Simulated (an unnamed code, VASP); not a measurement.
# Cross-check of AlP between VASP and the unnamed code, part 2 of 2

Aim: how closely do two programs agree when they are given the same cell, functional and k mesh? The cell is taken from a series of runs on this material, whose earlier steps may have relaxed, scaled, displaced or heated it; both programs get it as it stands.

VASP 6.6.1 and the unnamed code.

So far: The structure; VASP: zone-centre phonons, PBE.

### Step 3. The unnamed code: zone-centre phonons, PBE

Level of this step: the unnamed code beside VASP: Kohn-Sham DFT, plane waves, PBE (unnamed code).

The unnamed code runs on its default PAW (the set named soft_2) files.

The same cell, functional and mesh now go to the unnamed code, which takes its cutoff from its data sets.

input.yaml reads:

```yaml
crystal:
  lattice:
    - [0.0, 2.7260665839, 2.7260665839]
    - [2.7260665839, 0.0, 2.7260665839]
    - [2.7260665839, 2.7260665839, 0.0]
  atoms:
    - { symbol: Al, position: [0.0, 0.0, 0.0] }
    - { symbol: P, position: [0.25, 0.25, 0.25] }
kpoints:
  mp_grid: { grid: [8, 8, 8] }
hamiltonian:
  xc: pbe
scf:
  occupations: { method: fixed }
output:
  eigenvalues: true
phonons:
  method: dfpt
  dielectric: true
  rigid_motions: translations
  qmesh: [4, 4, 4]
  temperatures: { t_max: 1000, t_step: 50 }
  qpath:
    path:
      - [[0.0, 0.0, 0.0], [-0.5, -0.5, 0.0], [-0.375, -0.375, 0.25]]
      - [[-0.375, 0.0, 0.375], [0.0, 0.0, 0.0], [0.0, 0.0, 0.5], [-0.5, -0.25, 0.25], [-0.5, -0.5, 0.0]]
    npoints: 10
```

The run is started by

```bash
> dft run input.yaml --threads 2 --pin off --max-ram 5120MiB --backend cpu --events-out ev --progress --plain --runs-dir out
```

Numbers of over 12 decimals in the logs are rounded to 6 here.

The program printed:

```text
Warning: phonons: the dynamical matrix that this run interpolates holds no multipole term above the dipole-dipole one, and a site of this crystal is no centre of inversion, so its interpolated transverse optical and acoustic branches and sound speeds can stay off near Gamma, and the density of states and the thermodynamics with them. What a run solves at a wave vector of phonons.qpoints, Gamma apart, where the deck admits one, is free of this, and under fd what a larger phonons.supercell samples
Engine: dft, x86_64-unknown-linux-gnu
Pseudopotentials: kind: paw
Pseudopotential: Al, paw, valence charge 3, recommended cutoff 420 eV (normal), Al.paw
Pseudopotential: P, paw, valence charge 5, recommended cutoff 420 eV (normal), P.paw
Functional definition: PBE
  parameter kappa = 0.804
  parameter beta = 0.066725
  exchange = pbe_x(kappa = kappa, mu = beta*pi^2/3)
  correlation = pbe_c(beta = beta)
Crystal: 2 atoms, lattice volume = 40.517 Å³
Basis set: ecut = 420 eV, 821 PW (Γ), exchange–correlation on 54×54×54 points (8 copies of the dense FFT grid, shifted against one another)
Bands: 8, of which v1, the nominal top of the filled ones, is band 4 counted from 1 (3 counted from 0)
Symmetry: 24 space group operations
k-points: 95 of 512 (irreducible under 4 space group operations, time reversal used)
Non-local potential: Al, projectors of the file, l = 0: 2, l = 1: 2, l = 2: 1
Non-local potential: P, projectors of the file, l = 0: 2, l = 1: 2, l = 2: 2
PAW form: soft (Blöchl's): semilocal exchange-correlation on the pseudo side does not see the compensation charge
PAW one-centre angular grid: Al, 110 points (default); XC on 64 Gauss nodes
PAW one-centre angular grid: P, 110 points (default); XC on 64 Gauss nodes
Initial density: superposition of atomic densities (neutral atoms: chi_scale 0, normalization atom), corrected by the library's trained network
Initial wavefunctions: pseudopotential atomic-orbital guess
Functional: x = pbe(κ = 0.804, μ = 0.219515), c = pbe(β = 0.066725)
SCF iter   1: F=—  HF=-1294.433262 eV  |F-HF|=—  |Δ(HF+E_count)|=         —  Δρ=1.21e-3  dr2=9.77e-4  ethr=1.77e-3  ⟨swp⟩=5.4  Hψ=5574  notcnv=0  defer=176
preconditioner: auto → none  [insulator: Δε(μ)=1.558 eV  Ē_g=9.992 eV  n_scr=8 (ndim 8)  ℏωp=16.5 eV  f_vac=0.000  ε∞_Penn≈3.7]
SCF iter   2: F=—  HF=-1294.433009 eV  |F-HF|=—  |Δ(HF+E_count)|=   2.52e-4  Δρ=3.71e-4  dr2=4.30e-5  ethr=1.22e-5  ⟨swp⟩=2.7  Hψ=2066  notcnv=0  defer=183
SCF iter   3: F=—  HF=-1294.433062 eV  |F-HF|=—  |Δ(HF+E_count)|=   5.30e-5  Δρ=1.55e-4  dr2=6.03e-6  ethr=5.38e-7  ⟨swp⟩=2.2  Hψ=1114  notcnv=0  defer=180
SCF iter   4: F=—  HF=-1294.433072 eV  |F-HF|=—  |Δ(HF+E_count)|=   1.02e-5  Δρ=2.17e-5  dr2=3.11e-7  ethr=7.53e-8  ⟨swp⟩=2.3  Hψ=1118  notcnv=0  defer=157
SCF iter   5: F=—  HF=-1294.433072 eV  |F-HF|=—  |Δ(HF+E_count)|=   6.33e-7  Δρ=7.13e-6  dr2=3.20e-8  ethr=3.89e-9  ⟨swp⟩=2.1  Hψ=1150  notcnv=0  defer=145
SCF iter   6: F=—  HF=-1294.433072 eV  |F-HF|=—  |Δ(HF+E_count)|=   9.68e-9  Δρ=1.89e-6  dr2=2.09e-9  ethr=3.99e-10  ⟨swp⟩=2.4  Hψ=1066  notcnv=0  defer=144
SCF iter   7: F=-1294.433072 eV  HF=-1294.433072 eV  |F-HF|=1.32e-11  |Δ(HF+E_count)|=  4.02e-10  Δρ=2.12e-7  dr2=2.28e-11  ethr=1.25e-12  ⟨swp⟩=10.7  Hψ=7393  notcnv=0
SCF 1 converged in 7 iterations: F = -1294.433072 eV  dr2 = 2.28e-11
  greatest PAW one-centre occupation: 0.781 electrons in one spin orbital (limit 2), on the P atom at site 1 (counted from 0), in its partial waves of l = 0
DFPT response loops at Γ: preconditioner auto → none (the input reference at scf.mixing.eps_inf says where Resta's filter doesn't serve); β = 0.50; Broyden in place of MSR1
── the response to a field inside a basis, on 8×8×8 k-points: an SCF that follows is theirs, and a resumed run solves both again ──
Bands: 5, of which v1, the nominal top of the filled ones, is band 4 counted from 1 (3 counted from 0)
k-points: 60 of 512 (irreducible under 6 space group operations, time reversal used)
Initial density: handed on by an earlier stage of this run
Initial wavefunctions: pseudopotential atomic-orbital guess (no wavefunctions were taken with the density)
Eigensolver: Dense (60 Hₖ)
SCF iter   1: F=—  HF=-1294.433757 eV  |F-HF|=—  |Δ(HF+E_count)|=         —  Δρ=5.35e-5  dr2=1.08e-6  ethr=1.00e-1
preconditioner: auto → none  [insulator: Δε(μ)=1.774 eV  Ē_g=7.838 eV  n_scr=8 (ndim 8)  ℏωp=16.5 eV  f_vac=0.000  ε∞_Penn≈5.4]
SCF iter   2: F=-1294.433758 eV  HF=-1294.433758 eV  |F-HF|=1.96e-7  |Δ(HF+E_count)|=   2.45e-7  Δρ=2.45e-5  dr2=7.63e-8  ethr=1.35e-8
SCF 1 converged in 2 iterations: F = -1294.433758 eV  dr2 = 7.63e-8
DFPT response loops at Γ: mixed as the last ones told, above
WARN: field response: ε∞ stands inside a basis, on 8×8×8 points; the force constants stand on the 8×8×8 k-mesh, whose period is 13.53 times the interband length at k = (0.0000, 0.0000, 0.0000), direct gap 3.345 eV, under 14: take them and everything formed from them as unconverged, and compare with a denser kpoints.mp_grid
NSCF: frozen V_eff on 29 k-points
NSCF: frozen V_eff on 576 k-points
DFPT response loops at q = (0, 0, 0.25) (fractional): mixed as the last ones told, above
NSCF: frozen V_eff on 300 k-points
[...]
Internal energy: -1294.433072 eV  (E = F + TS)
E sigma→0 (E₀):  -1294.433072 eV
Fermi energy:    5.086551 eV
--- Per-component energies (eV) ---
  E_band       = 5.090801
  E_kinetic    = 94.083988
  E_local      = -81.894054  (includes V_loc(G=0)·N_el)
  E_nonlocal   = 44.709061
  E_hartree    = 24.902227
  E_xc         = -101.661737
  E_vxc        = -90.218282  (∫ρ·V_xc dr)
  E_paw        = -1036.948041  (= ΣΔE_a)
  E_vpaw       = -11.394333  (= ΣTr[D̂ρ^β])
  E_aug_tail   = 0.000001  (compensation charges beyond the density's cutoff)
  E_ewald      = -237.624517
  E_smearing   = -0.000000  (= −TS)
  E_closure    = 0.000000  (closes the sum)
  Σ components = -1294.433072   (vs F -1294.433072, Δ=0.00e0)
--- Band table (eV; the first three rows and the last of 95) ---
  k-point 0: bands = ["-6.4380", "5.0866", "5.0866", "5.0866", "8.4311", "9.6559", "9.6559", "9.6559"]
  k-point 1: bands = ["-6.2649", "3.8641", "4.9383", "4.9383", "8.8289", "9.9394", "9.9394", "10.1983"]
  k-point 2: bands = ["-5.7776", "1.9089", "4.6438", "4.6438", "8.4358", "10.2416", "10.2416", "12.0504"]
  k-point 94: bands = ["-4.0328", "0.1621", "1.9033", "2.2648", "9.4066", "11.0472", "11.2251", "11.4815"]
--- Phonons (Γ-DFPT): 2 representative perturbations + reference, on 95 of 512 k-points (Σ response iterations 6) ---
  k mesh reduced under 4 symmetry operations, with k and −k counted as one. Each operation leaves every solved perturbation unchanged. A smaller set is not considered because the run solves the response to a homogeneous field
  ASR residual: 1.804e-4 → 0.000e0 eV/Å²; symmetrization residual: 3.406e-7 eV/Å²
  ASR residual per site (eV/Å²): 2.01e-5 1.80e-4
  Γ frequencies (cm⁻¹): 0.00 0.00 0.00 442.51 442.51 442.51
  ε∞ (high-frequency dielectric tensor):
        8.073877     0.000000     0.000000
        0.000000     8.073877     0.000000
        0.000000     0.000000     8.073877
  ε⁰ (static dielectric tensor: ions relaxed, cell fixed):
       10.207329     0.000000     0.000000
        0.000000    10.207329     0.000000
        0.000000     0.000000    10.207329
  ε⁰ − ε∞ (ionic part):
        2.133452    -0.000000    -0.000000
       -0.000000     2.133452     0.000000
       -0.000000     0.000000     2.133452
  softest optical mode at Γ: 442.51 cm⁻¹; the repairs (sum rule, projections) moved no ω² at Γ by more than (1.27 cm⁻¹)²
  Born effective charges Z* (e; rows j = field, columns β = displacement):
    site 0:
         2.22719   -0.00000   -0.00000
         0.00000    2.22719    0.00000
         0.00000    0.00000    2.22719
    site 1:
        -2.22719    0.00000    0.00000
        -0.00000   -2.22719   -0.00000
        -0.00000   -0.00000   -2.22719
  Z* charge neutrality: 4.144e-4 e pre-enforcement
  solved inside a basis spanned on kpoints, on 8×8×8 k-points, its susceptibility summed on 12×12×12: ε∞ is read to err by 2.2e-2, Z* by 7.6e-3 e (field_mesh: kpoints solves on kpoints); Z* is corrected for what the basis lacks
  optical modes at Γ without the LO–TO term, one row a degenerate level:
      ω (cm⁻¹)  modes    IR ((D/Å)²/amu)
        442.51      3            23.8084
  optical modes at Γ + LO–TO along q̂ = [1.0000, 0.0000, 0.0000]:
      ω (cm⁻¹)  modes    IR ((D/Å)²/amu)
        442.51      2            15.8722
        497.55      1             7.9361
  optical modes at Γ + LO–TO along q̂ = [0.0000, 1.0000, 0.0000]:
      ω (cm⁻¹)  modes    IR ((D/Å)²/amu)
        442.51      2            15.8722
        497.55      1             7.9361
  optical modes at Γ + LO–TO along q̂ = [0.0000, 0.0000, 1.0000]:
      ω (cm⁻¹)  modes    IR ((D/Å)²/amu)
        442.51      2            15.8722
        497.55      1             7.9361
--- Phonons (arbitrary-q DFPT): 8 irreducible q on the 4×4×4 mesh ---
  q = [0.0000, 0.0000, 0.0000] (star 1, of the zone-centre solve; hermiticity 6.56e-8, symmetrization 6.84e-16): -0.00 -0.00 0.00 442.51 442.51 442.51
  q = [0.0000, 0.0000, 0.2500] (star 8, 2 solved perturbations on 288 of 512 k-point pairs; hermiticity 7.71e-8, symmetrization 6.06e-15): 83.91 83.91 213.57 433.57 433.57 468.12
  q = [0.0000, 0.0000, -0.5000] (star 4, 2 solved perturbations on 150 of 512 k-point pairs; hermiticity 2.35e-8, symmetrization 5.46e-15): 102.43 102.43 337.98 407.45 430.47 430.47
  q = [0.0000, 0.2500, 0.2500] (star 6, 4 solved perturbations in 528 linear systems a pass and spin channel, the states on 164 of 512 k-point pairs; hermiticity 1.86e-8, symmetrization 8.06e-15): 116.53 116.53 219.49 424.14 424.14 474.42
  q = [0.0000, 0.2500, -0.5000] (star 24, 4 solved perturbations in 1600 linear systems a pass and spin channel, the states on 512 of 512 k-point pairs; hermiticity 2.75e-8, symmetrization 4.27e-15): 130.62 177.79 301.65 402.29 420.52 437.98
  q = [0.0000, 0.2500, -0.2500] (star 12, 4 solved perturbations in 904 linear systems a pass and spin channel, the states on 288 of 512 k-point pairs; hermiticity 6.04e-8, symmetrization 5.10e-15): 121.29 176.58 269.49 406.21 423.54 446.54
  q = [0.0000, -0.5000, -0.5000] (star 3, 4 solved perturbations in 308 linear systems a pass and spin channel, the states on 95 of 512 k-point pairs; hermiticity 7.87e-8, symmetrization 4.60e-15): 137.97 137.97 358.04 414.62 417.76 417.76
  q = [0.2500, -0.5000, -0.2500] (star 6, 4 solved perturbations in 502 linear systems a pass and spin channel, the states on 164 of 512 k-point pairs; hermiticity 3.18e-8, symmetrization 4.38e-15): 171.90 191.89 327.72 361.21 420.89 434.88
  sum rule: each row above includes the acoustic sum rule's correction from the zone centre's row sums; it moved no ω² by more than (1.26 cm⁻¹)²
  mesh force constants: q→R imaginary residual 1.89e-18; ASR residual 1.804e-4 → 0.000e0 eV/Å²; symmetrization residual 8.882e-15 eV/Å²
  interpolated dispersion: 63 rows × 6 modes
  density of states and harmonic sums: on the 20×20×20 q-mesh, interpolated from the force constants of a 4×4×4 supercell (with the dipole–dipole term)
  largest difference from the sums on the solved wave vectors: F 8.76e-3 eV, S 1.28e-5 and C_V 4.00e-6 eV/K
  zero-point energy: 0.113662 eV/cell   skipped modes (ω ≤ 0): 3   left out of the sums: 6.25e-5 of the cell's modes: C_V's classical limit lies that fraction below 3 k_B per atom; for a crystal, a wire or a layer, F and S can be off by more, and a phonons.interpolated_qmesh denser along its periods is the remedy for the sampling
[key lines of the parts left out:]
SCF converged after 7 iterations
Free energy (F): -1294.433072 eV
```

It took 1.7 min on 2 threads of Intel Xeon Platinum 8375C at 2.90GHz (Ice Lake), shared host.

In the SCF lines HF is the Harris–Foulkes energy and dr2 the Hartree energy of the density residual, in eV; the loop may stop once dr2 is under the threshold and the program's other checks hold. Hψ counts applications of the Hamiltonian.

### Step 4. Side by side

Known differences besides the potentials themselves: fixed occupations in the unnamed code, narrow Gaussian smearing in VASP; VASP's run holds the zone centre alone; VASP's response is taken on the typed mesh, the unnamed code refines its own for the field response alone; the cutoff is 420 eV in the unnamed code and 500 eV in VASP. Total energies have different zeros and are not compared.

The two programs side by side:

| quantity | unnamed code | VASP | difference |
| --- | --- | --- | --- |
| ε∞ xx | 8.07 | 8.31 | -2.78 % |
| ε∞ yy | 8.07 | 8.31 | -2.78 % |
| ε∞ zz | 8.07 | 8.31 | -2.78 % |
| Born charge of Al1 (mean of the diagonal) (e) | 2.23 | 2.24 | -0.01 |
| Born charge of P2 (mean of the diagonal) (e) | -2.23 | -2.24 | +0.01 |
| optical mode 1 to 3 (cm⁻¹) | 442.5 | 441.7 | +0.18 % |

Modes are paired by rising frequency, not by their patterns, so a pair may set unlike modes beside each other; they are those without the splitting of longitudinal modes.

### Step 5. What came out

```yaml
r_m_s_difference_of_the_optical_zone_centre_modes_each_program_s_sorted_by_frequency_zone_centre_phonons_pbe: 0.79 cm⁻¹
difference_in_eps_infinity_xx_zone_centre_phonons_pbe: -2.8 %
```

In words: The r.m.s. difference of the optical zone-centre modes, each program's sorted by frequency is 0.79 cm⁻¹ (zone-centre phonons, PBE). Among the rows given in per cent, the largest difference of the zone-centre phonons, PBE pair is in ε∞ xx, -2.8 %. Such differences can come from data sets, numerical settings and the points named under the comparisons, not from the functional's error against experiment.

[Lines on the potential files, build, host, timing and source positions are cut from VASP's logs without a mark.]

[Logs are printed without paths, hosts, clocks, repeated set-up lines and the standing remarks that a program may print on its own settings, such as how far it seeks lower states.]

[Hosts, paths, dates, database ids (printed as entryN), source tags and the programs' standing remarks are cut or masked in the printed files.]

[VASP runs that did not converge can be left out without a line of their own.]
